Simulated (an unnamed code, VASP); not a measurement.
**Cross-check of Cu32H (interstitial H in fcc Cu, hop from an octahedral to the next tetrahedral site) between VASP and the unnamed code**

Wanted: the spread between two codes on one cell, functional and k mesh. The unnamed-code run is a path of several images between two structures; VASP solves one of them, and the two are compared there.

Calculated with the unnamed code; plane waves, with VASP 6.6.1 beside it; PBE.

## 1. The starting structure

The cell holds 33 atoms: 32 Cu and 1 H. Cell: a = 7.262 Å, b = 7.262 Å, c = 7.262 Å, α = 90.0°, β = 90.0°, γ = 90.0°. It derives from Cu (Cu (Fm-3m)). Nearest the centre at fractional (0.750, 0.500, 0.500): H33 at 0.00 Å, Cu27 at 1.85 Å, Cu24 at 1.85 Å, Cu13 at 1.85 Å, Cu29 at 1.85 Å, Cu31 at 1.85 Å, Cu32 at 1.85 Å, Cu2 at 3.16 Å.

## 2. The unnamed code: path of images, PBE

The unnamed code runs on its default PAW (the set named soft_2) files.

A single point takes one fixed geometry, so differences don't come from the geometry; what else differs is listed under the comparison.

input.yaml reads:

```yaml
crystal:
  lattice:
    - [7.26165902, 0.0, 0.0]
    - [0.0, 7.26165902, 0.0]
    - [0.0, 0.0, 7.26165902]
  atoms:
    - { symbol: Cu, position: [0.000257625, 0.0, 0.0] }
    - { symbol: Cu, position: [0.001143273, 0.248856727, 0.248856727] }
    - { symbol: Cu, position: [0.25, 0.0, 0.249742375] }
    - { symbol: Cu, position: [0.25, 0.249742375, 0.0] }
    - { symbol: Cu, position: [0.00088907, 0.0, 0.5] }
    - { symbol: Cu, position: [0.001143273, 0.248856727, 0.751143273] }
    - { symbol: Cu, position: [0.25, 0.0, 0.750257625] }
    - { symbol: Cu, position: [0.25, 0.24911093, 0.5] }
    - { symbol: Cu, position: [0.00088907, 0.5, 0.0] }
    - { symbol: Cu, position: [0.001143273, 0.751143273, 0.248856727] }
    - { symbol: Cu, position: [0.25, 0.5, 0.24911093] }
    - { symbol: Cu, position: [0.25, 0.750257625, 0.0] }
    - { symbol: Cu, position: [0.005214655, 0.5, 0.5] }
    - { symbol: Cu, position: [0.001143273, 0.751143273, 0.751143273] }
    - { symbol: Cu, position: [0.25, 0.5, 0.75088907] }
    - { symbol: Cu, position: [0.25, 0.75088907, 0.5] }
    - { symbol: Cu, position: [0.499742375, 0.0, 0.0] }
    - { symbol: Cu, position: [0.498856727, 0.248856727, 0.248856727] }
    - { symbol: Cu, position: [0.75, 0.0, 0.24911093] }
    - { symbol: Cu, position: [0.75, 0.24911093, 0.0] }
    - { symbol: Cu, position: [0.49911093, 0.0, 0.5] }
    - { symbol: Cu, position: [0.498856727, 0.248856727, 0.751143273] }
    - { symbol: Cu, position: [0.75, 0.0, 0.75088907] }
    - { symbol: Cu, position: [0.75, 0.244785345, 0.5] }
    - { symbol: Cu, position: [0.49911093, 0.5, 0.0] }
    - { symbol: Cu, position: [0.498856727, 0.751143273, 0.248856727] }
    - { symbol: Cu, position: [0.75, 0.5, 0.244785345] }
    - { symbol: Cu, position: [0.75, 0.75088907, 0.0] }
    - { symbol: Cu, position: [0.494785345, 0.5, 0.5] }
    - { symbol: Cu, position: [0.498856727, 0.751143273, 0.751143273] }
    - { symbol: Cu, position: [0.75, 0.5, 0.755214655] }
    - { symbol: Cu, position: [0.75, 0.755214655, 0.5] }
    - { symbol: H, position: [0.75, 0.5, 0.5] }
basis:
  ecutwfc: 420
  xc_grid: 2
hamiltonian:
  xc: pbe
kpoints:
  mp_grid: { grid: [4, 4, 4] }
scf:
  occupations: { method: methfessel_paxton, width: 0.1 }
  max_iter: 120
output:
  forces: true
neb:
  images: 3
  f_tol: 0.04
  climbing: true
  initial_path: idpp
  max_iterations: 45
  order_check: false
  final_atoms:
    - { symbol: Cu, position: [-6.352e-06, -0.000715451, -0.000715451] }
    - { symbol: Cu, position: [0.006860998, 0.243318968, 0.243318968] }
    - { symbol: Cu, position: [0.250895418, -0.000715451, 0.250186318] }
    - { symbol: Cu, position: [0.250895418, 0.250186318, -0.000715451] }
    - { symbol: Cu, position: [0.000453513, -0.001254874, 0.501158745] }
    - { symbol: Cu, position: [0.000453513, 0.249726453, 0.752140072] }
    - { symbol: Cu, position: [0.249804007, 0.000375959, 0.750509239] }
    - { symbol: Cu, position: [0.251434841, 0.249726453, 0.501158745] }
    - { symbol: Cu, position: [0.000453513, 0.501158745, -0.001254874] }
    - { symbol: Cu, position: [0.000453513, 0.752140072, 0.249726453] }
    - { symbol: Cu, position: [0.251434841, 0.501158745, 0.249726453] }
    - { symbol: Cu, position: [0.249804007, 0.750509239, 0.000375959] }
    - { symbol: Cu, position: [0.006860998, 0.507566229, 0.507566229] }
    - { symbol: Cu, position: [-6.352e-06, 0.751600649, 0.751600649] }
    - { symbol: Cu, position: [0.250895418, 0.50069888, 0.751600649] }
    - { symbol: Cu, position: [0.250895418, 0.751600649, 0.50069888] }
    - { symbol: Cu, position: [0.499670728, 0.000375959, 0.000375959] }
    - { symbol: Cu, position: [0.498039894, 0.249726453, 0.249726453] }
    - { symbol: Cu, position: [0.749021221, -0.001254874, 0.249726453] }
    - { symbol: Cu, position: [0.749021221, 0.249726453, -0.001254874] }
    - { symbol: Cu, position: [0.498579317, -0.000715451, 0.50069888] }
    - { symbol: Cu, position: [0.498579317, 0.250186318, 0.751600649] }
    - { symbol: Cu, position: [0.749481086, -0.000715451, 0.751600649] }
    - { symbol: Cu, position: [0.742613737, 0.243318968, 0.507566229] }
    - { symbol: Cu, position: [0.498579317, 0.50069888, -0.000715451] }
    - { symbol: Cu, position: [0.498579317, 0.751600649, 0.250186318] }
    - { symbol: Cu, position: [0.742613737, 0.507566229, 0.243318968] }
    - { symbol: Cu, position: [0.749481086, 0.751600649, -0.000715451] }
    - { symbol: Cu, position: [0.498039894, 0.501158745, 0.501158745] }
    - { symbol: Cu, position: [0.499670728, 0.750509239, 0.750509239] }
    - { symbol: Cu, position: [0.749021221, 0.501158745, 0.752140072] }
    - { symbol: Cu, position: [0.749021221, 0.752140072, 0.501158745] }
    - { symbol: H, position: [0.874737367, 0.375442599, 0.375442599] }
```

Run with:

```bash
dft run input.yaml --threads 4 --pin off --max-ram 14131MiB --backend cpu --events-out ev --progress --plain --runs-dir out
```

Numbers of over 12 decimals in the logs are rounded to 6 here.

Log:

```text
Warning: neb: disabling space-group detection — the band's intermediate images generally break the endpoint symmetry, so no spatial operation reduces the k-mesh or symmetrises the density, except that a semilocal band can use its path's symmetry ahead of convergence; time reversal is kept, so that k and −k are solved as one point where they differ and the mesh holds both, and exact exchange and, on two spinor compone [...]
Engine: dft, aarch64-unknown-linux-gnu
Pseudopotentials: kind: paw
Pseudopotential: Cu, paw, valence charge 19, recommended cutoff 420 eV (normal), Cu.paw
Pseudopotential: H, paw, valence charge 1, recommended cutoff 420 eV (normal), H.paw
Functional definition: PBE
  parameter kappa = 0.804
  parameter beta = 0.066725
  exchange = pbe_x(kappa = kappa, mu = beta*pi^2/3)
  correlation = pbe_c(beta = beta)
NEB image 0
Crystal: 33 atoms, lattice volume = 382.920 Å³
Basis set: ecut = 420 eV, 7497 PW (Γ), exchange–correlation on 100×100×100 points (8 copies of the dense FFT grid, shifted against one another)
Bands: 366, of which v1, the nominal top of the filled ones, is band 305 counted from 1 (304 counted from 0)
Symmetry: 1 space group operations
k-points: 36 of 64 (time reversal used)
Non-local potential: Cu, projectors of the file, l = 0: 3, l = 1: 2, l = 2: 3, l = 3: 1
Non-local potential: H, projectors of the file, l = 0: 2, l = 1: 1
PAW form: soft (Blöchl's): semilocal exchange-correlation on the pseudo side does not see the compensation charge
PAW one-centre angular grid: Cu, 590 points (default); XC on 64 Gauss nodes
PAW one-centre angular grid: H, 110 points (default); XC on 64 Gauss nodes
Initial density: superposition of atomic densities (neutral atoms: chi_scale 0, normalization atom), corrected by the library's trained network
Initial wavefunctions: pseudopotential atomic-orbital guess
Functional: x = pbe(κ = 0.804, μ = 0.219515), c = pbe(β = 0.066725)
SCF iter   1: F=—  HF=-212020.994282 eV  |F-HF|=—  |Δ(HF+E_count)|=         —  Δρ=2.09e-3  dr2=1.03e-2  ethr=1.77e-3  ⟨swp⟩=4.8  Hψ=41661  notcnv=0  defer=652
preconditioner: auto → Kerker (q_TF=auto, 2.948 Å⁻¹)  [metal: Δε(μ)=0.056 eV  Ē_g=10.055 eV  σ=0.100 eV  W_gap=0.45  n_scr=170 (ndim 8)  ℏωp=35.7 eV  f_vac=0.000  D(μ)=10.49/eV (n_scr^D=80)]
SCF iter   2: F=—  HF=-212020.995630 eV  |F-HF|=—  |Δ(HF+E_count)|=   1.35e-3  S|Δr|=    0.00e0  Δρ=8.11e-4  dr2=1.81e-3  ethr=1.68e-6  ⟨swp⟩=2.7  Hψ=25421  notcnv=0  defer=950
SCF iter   3: F=—  HF=-212020.995754 eV  |F-HF|=—  |Δ(HF+E_count)|=   1.24e-4  S|Δr|=    0.00e0  Δρ=4.59e-4  dr2=6.59e-4  ethr=2.97e-7  ⟨swp⟩=2.2  Hψ=18710  notcnv=0  defer=950
SCF iter   4: F=—  HF=-212020.995684 eV  |F-HF|=—  |Δ(HF+E_count)|=   6.93e-5  S|Δr|=    0.00e0  Δρ=1.06e-4  dr2=4.59e-5  ethr=1.08e-7  ⟨swp⟩=2.0  Hψ=18295  notcnv=0  defer=950
SCF iter   5: F=—  HF=-212020.994498 eV  |F-HF|=—  |Δ(HF+E_count)|=   1.19e-3  S|Δr|=    0.00e0  Δρ=5.35e-5  dr2=9.89e-6  ethr=7.54e-9  ⟨swp⟩=2.3  Hψ=19372  notcnv=0  defer=950
SCF iter   6: F=—  HF=-212020.994497 eV  |F-HF|=—  |Δ(HF+E_count)|=   1.40e-6  S|Δr|=    0.00e0  Δρ=3.10e-5  dr2=5.17e-6  ethr=1.62e-9  ⟨swp⟩=2.0  Hψ=22255  notcnv=0  defer=950
SCF iter   7: F=—  HF=-212020.994497 eV  |F-HF|=—  |Δ(HF+E_count)|=   5.41e-7  S|Δr|=    0.00e0  Δρ=6.29e-6  dr2=3.95e-7  ethr=8.49e-10  ⟨swp⟩=2.0  Hψ=17375  notcnv=0  defer=950
SCF iter   8: F=-212020.994496 eV  HF=-212020.994497 eV  |F-HF|=4.44e-8  |Δ(HF+E_count)|=   3.39e-8  S|Δr|=    0.00e0  Δρ=2.37e-6  dr2=5.63e-8  ethr=1.64e-11  ⟨swp⟩=4.1  Hψ=40362  notcnv=0
SCF 1 converged in 8 iterations: F = -212020.994496 eV  dr2 = 5.63e-8
  greatest PAW one-centre occupation: 1.000 electrons in one spin orbital (limit 2), on the Cu atom at site 12 (counted from 0), in its partial waves of l = 0
NSCF: frozen V_eff on 36 k-points
NEB image 4
SCF iter   1: F=—  HF=-212020.827857 eV  |F-HF|=—  |Δ(HF+E_count)|=         —  Δρ=2.57e-3  dr2=2.11e-2  ethr=1.77e-3  ⟨swp⟩=4.8  Hψ=41677  notcnv=0  defer=670
preconditioner: auto → Resta (q_TF=auto, 2.948 Å⁻¹)  ε∞=13.5  [insulator: Δε(μ)=0.079 eV  Ē_g=10.082 eV  σ=0.100 eV  W_gap=0.62  n_scr=170 (ndim 8)  ℏωp=35.7 eV  f_vac=0.000  D(μ)=8.36/eV (n_scr^D=56)  ε∞_Penn≈13.5]
SCF iter   2: F=—  HF=-212020.827575 eV  |F-HF|=—  |Δ(HF+E_count)|=   2.82e-4  S|Δr|=    0.00e0  Δρ=8.79e-4  dr2=4.24e-3  ethr=3.47e-6  ⟨swp⟩=2.2  Hψ=23102  notcnv=0  defer=988
[...]
k-point 35: bands = [... 301 lower, 17.3862, 17.4243, 17.4245, 17.4294, 17.4476, 17.4516, 17.4528, 17.4543, ... 57 higher]
this run last wrote the band of iteration 6 to <dir>
--- NEB band (5 images, 6 band iterations, 163 SCF iterations) ---
  forward barrier  = 0.312130 eV
  backward barrier = 0.143557 eV
  lagrangian_above_aufbau_ev (what the smearing adds, to first order; not taken off the barriers): saddle image -0.000321 eV, end points -0.001166 and +0.000702 eV
  climbing image's point = of an order that was not read
  energies are F+E_penalty+E_count in eV, relative to image 0
  image     s (Å)  Δ vs image 0  max|band force component| (eV/Å)
      0    0.0000      0.000000                                 —
      1    0.4802      0.150695                          1.473e-2
  *   2    0.9604      0.312130                          1.275e-2
      3    1.2844      0.239007                          1.877e-2
      4    1.6083      0.168573                                 —
  climbing-image geometry (image 2):
  cell:  # Å, volume = 382.9196 Å³
    - [7.26165902, 0.0, 0.0]
    - [0.0, 7.26165902, 0.0]
    - [0.0, 0.0, 7.26165902]
  atoms:
    - { symbol: Cu, position: [-0.000695115, 0.00226981, 0.002037] }
    - { symbol: Cu, position: [-0.00247973, 0.252506, 0.252782] }
    - { symbol: Cu, position: [0.247984, 0.0021685, 0.250655] }
    - { symbol: Cu, position: [0.247851, 0.250850, 0.00206875] }
    - { symbol: Cu, position: [0.000883632, -0.00155011, 0.500757] }
    - { symbol: Cu, position: [0.000844529, 0.249299, 0.750734] }
    - { symbol: Cu, position: [0.249239, 0.000848561, 0.751867] }
    - { symbol: Cu, position: [0.251634, 0.249354, 0.500718] }
    - { symbol: Cu, position: [0.000671068, 0.500646, -0.00148338] }
    - { symbol: Cu, position: [0.00099421, 0.751290, 0.248992] }
    - { symbol: Cu, position: [0.251609, 0.500750, 0.249105] }
    - { symbol: Cu, position: [0.249357, 0.751761, 0.000733013] }
    - { symbol: Cu, position: [0.014147, 0.508392, 0.507391] }
    - { symbol: Cu, position: [0.000781015, 0.752380, 0.752476] }
    - { symbol: Cu, position: [0.251942, 0.500646, 0.752739] }
    - { symbol: Cu, position: [0.252145, 0.752777, 0.500669] }
    - { symbol: Cu, position: [0.498309, 0.00076772, 0.000767613] }
    - { symbol: Cu, position: [0.498948, 0.249187, 0.249023] }
    - { symbol: Cu, position: [0.749319, -0.00154146, 0.249034] }
    - { symbol: Cu, position: [0.749464, 0.249499, -0.00147781] }
    - { symbol: Cu, position: [0.497143, -0.00208533, 0.500691] }
    - { symbol: Cu, position: [0.497638, 0.249345, 0.752532] }
    - { symbol: Cu, position: [0.749432, -0.00192042, 0.752922] }
    - { symbol: Cu, position: [0.741716, 0.235513, 0.507669] }
    - { symbol: Cu, position: [0.497718, 0.500602557127, -0.0018537] }
    - { symbol: Cu, position: [0.497770, 0.752297, 0.249224] }
    - { symbol: Cu, position: [0.742607, 0.507830, 0.236703] }
    - { symbol: Cu, position: [0.749493, 0.752391, -0.00191614] }
    - { symbol: Cu, position: [0.497365, 0.500608, 0.500554] }
    - { symbol: Cu, position: [0.499975, 0.750061, 0.750262] }
    - { symbol: Cu, position: [0.749621, 0.500489, 0.752138] }
    - { symbol: Cu, position: [0.749467, 0.752986, 0.500603] }
    - { symbol: H, position: [0.825273, 0.424388, 0.425690] }
```

It took 1.7 h on 4 threads of Arm Neoverse V1, shared host; peak memory 11 GiB.

## 3. VASP: single point, PBE, pair 1

The same cell, functional, mesh and smearing now go to VASP, with its own data sets.

Lines of VASP's logs that name or quote its potential files are left out.

INCAR reads:

```
SYSTEM = Cu32H
PREC = Accurate
ENCUT = 520
EDIFF = 1E-06
NELM = 120
ISMEAR = 1
SIGMA = 0.1
LREAL = Auto
ALGO = Normal
GGA = PE
NBANDS = 204
LASPH = .TRUE.
LORBIT = 11
LWAVE = .FALSE.
LCHARG = .FALSE.
ISIF = 2
GGA_COMPAT = .FALSE.
KPAR = 4
```

POSCAR reads:

```
Cu32H
1.0
    7.2616590195      0.0000000000      0.0000000000
    0.0000000000      7.2616590195      0.0000000000
    0.0000000000      0.0000000000      7.2616590195
Cu H
32 1
Direct
    0.0002575836      0.0000000675      0.0000000675
    0.0011432168      0.2488568143      0.2488568143
    0.2499999636      0.0000000675      0.2497424475
    0.2499999636      0.2497424475      0.0000000675
    0.0008890049      0.0000000675      0.5000000675
    0.0011432168      0.2488568143      0.7511433207
    0.2499999636      0.0000000675      0.7502576875
    0.2499999636      0.2491110262      0.5000000675
    0.0008890049      0.5000000675      0.0000000675
    0.0011432168      0.7511433207      0.2488568143
    0.2499999636      0.5000000675      0.2491110262
    0.2499999636      0.7502576875      0.0000000675
    0.0052146005      0.5000000675      0.5000000675
    0.0011432168      0.7511433207      0.7511433207
    0.2499999636      0.5000000675      0.7508891088
    0.2499999636      0.7508891088      0.5000000675
    0.4997423436      0.0000000675      0.0000000675
    0.4988567104      0.2488568143      0.2488568143
    0.7499999636      0.0000000675      0.2491110262
    0.7499999636      0.2491110262      0.0000000675
    0.4991109223      0.0000000675      0.5000000675
    0.4988567104      0.2488568143      0.7511433207
    0.7499999636      0.0000000675      0.7508891088
    0.7499999636      0.2447854306      0.5000000675
    0.4991109223      0.5000000675      0.0000000675
    0.4988567104      0.7511433207      0.2488568143
    0.7499999636      0.5000000675      0.2447854306
    0.7499999636      0.7508891088      0.0000000675
    0.4947853267      0.5000000675      0.5000000675
    0.4988567104      0.7511433207      0.7511433207
    0.7499999636      0.5000000675      0.7552147044
    0.7499999636      0.7552147044      0.5000000675
    0.7499999636      0.5000000675      0.5000000675
```

KPOINTS reads:

```
Automatic mesh
0
Gamma
4 4 4
0 0 0
```

Potentials, in the order of the species: Cu and H (PBE family, release 64).

Run with:

```bash
mpirun -np 4 vasp_std
```

Log:

```text
[banner, memory and clock lines left out]
running    4 mpi-ranks, on    1 nodes
[...]
LDA part: xc-table for (Slater+PW92), standard interpolation
 POSCAR, INCAR and KPOINTS ok, starting setup
[...]
entering main loop
       N       E                     dE             d eps       ncg     rms          rms(c)
DAV:   1     0.406612522790E+04    0.40661E+04   -0.13999E+05  4080   0.309E+03
DAV:   2     0.667799090957E+03   -0.33983E+04   -0.33086E+04  4080   0.697E+02
DAV:   3    -0.838230945539E+02   -0.75162E+03   -0.71163E+03  4080   0.319E+02
DAV:   4    -0.149494386832E+03   -0.65671E+02   -0.61384E+02  4364   0.124E+02
[...]
DAV:  17    -0.122243057437E+03    0.80058E-05   -0.50102E-05  4672   0.634E-02    0.766E-03
DAV:  18    -0.122243055233E+03    0.22048E-05   -0.10652E-05  4368   0.381E-02    0.159E-03
DAV:  19    -0.122243055032E+03    0.20068E-06   -0.17725E-06  2552   0.118E-02
   1 F= -.12224306E+03 E0= -.12224275E+03  d E =-.905108E-03
```

OUTCAR, selected parts (step 3):

```text
  Total        3.5005362      3.5005362      3.5005362      0.0000000      0.0000000     -0.0000000
  in kB       14.6466264     14.6466264     14.6466264      0.0000000      0.0000000     -0.0000000
  external PRESSURE =      14.6466264 kB  Pullay stress =       0.0000000 kB

 POSITION                                       TOTAL-FORCE (eV/Angst)
 -----------------------------------------------------------------------------------
      0.00187      0.00000      0.00000         0.002109      0.000000      0.000000
      0.00830      1.80711      1.80711        -0.001350      0.001350      0.001350
      1.81541      0.00000      1.81354        -0.000000      0.000000     -0.002109
      1.81541      1.81354      0.00000        -0.000000     -0.002109     -0.000000
      0.00646      0.00000      3.63083         0.001410      0.000000      0.000000
      0.00830      1.80711      5.45455        -0.001350      0.001350     -0.001350
      1.81541      0.00000      5.44812        -0.000000      0.000000      0.002109
      1.81541      1.80896      3.63083        -0.000000     -0.001410      0.000000
      0.00646      3.63083      0.00000         0.001410      0.000000      0.000000
      0.00830      5.45455      1.80711        -0.001350     -0.001350      0.001350
      1.81541      3.63083      1.80896        -0.000000      0.000000     -0.001410
      1.81541      5.44812      0.00000        -0.000000      0.002109     -0.000000
      0.03787      3.63083      3.63083         0.020685      0.000000     -0.000000
      0.00830      5.45455      5.45455        -0.001350     -0.001350     -0.001350
[...]
-----------------------------------------------------------------------------------
    total drift:                                0.000242     -0.000285     -0.000242

  FREE ENERGIE OF THE ION-ELECTRON SYSTEM (eV)
  ---------------------------------------------------
  free  energy   TOTEN  =      -122.2430550319 eV

  energy  without entropy=     -122.2421499238  energy(sigma->0) =     -122.24275333

[... 3 further parts left out ...]
[key lines of the parts left out:]
E-fermi :   7.4867
```

The run ends at a pressure of 1.46 GPa, with forces up to 0.021 eV/Å.

## 4. Side by side

Known differences besides the potentials themselves: the data sets hold 609 valence electrons in the unnamed code (on its default PAW (the set named soft_2) files) and 353 in VASP; the cutoff is 420 eV in the unnamed code and 520 eV in VASP (PREC = Accurate, projectors in real space). Total energies have different zeros and are not compared.

The largest component of a force difference here is 6 meV/Å.

## 5. The unnamed code: path of images, PBE

With cell and atoms fixed, the geometry can't cause a difference; cores, projectors, grids and the points listed under the comparison can.

The unnamed-code run is a path of several images between two structures; VASP solves one of them, and the two are compared there.

This is the run of step 2 again, met here at its other cell.

[end of part 1 of 2]

[Lines on the potential files, build, host, timing and source positions are cut from VASP's logs without a mark.]

[Logs are printed without paths, hosts, clocks, repeated set-up lines and the standing remarks that a program may print on its own settings, such as how far it seeks lower states.]

[Hosts, paths, dates, database ids (printed as entryN), source tags and the programs' standing remarks are cut or masked in the printed files.]

[VASP runs that did not converge can be left out without a line of their own.]
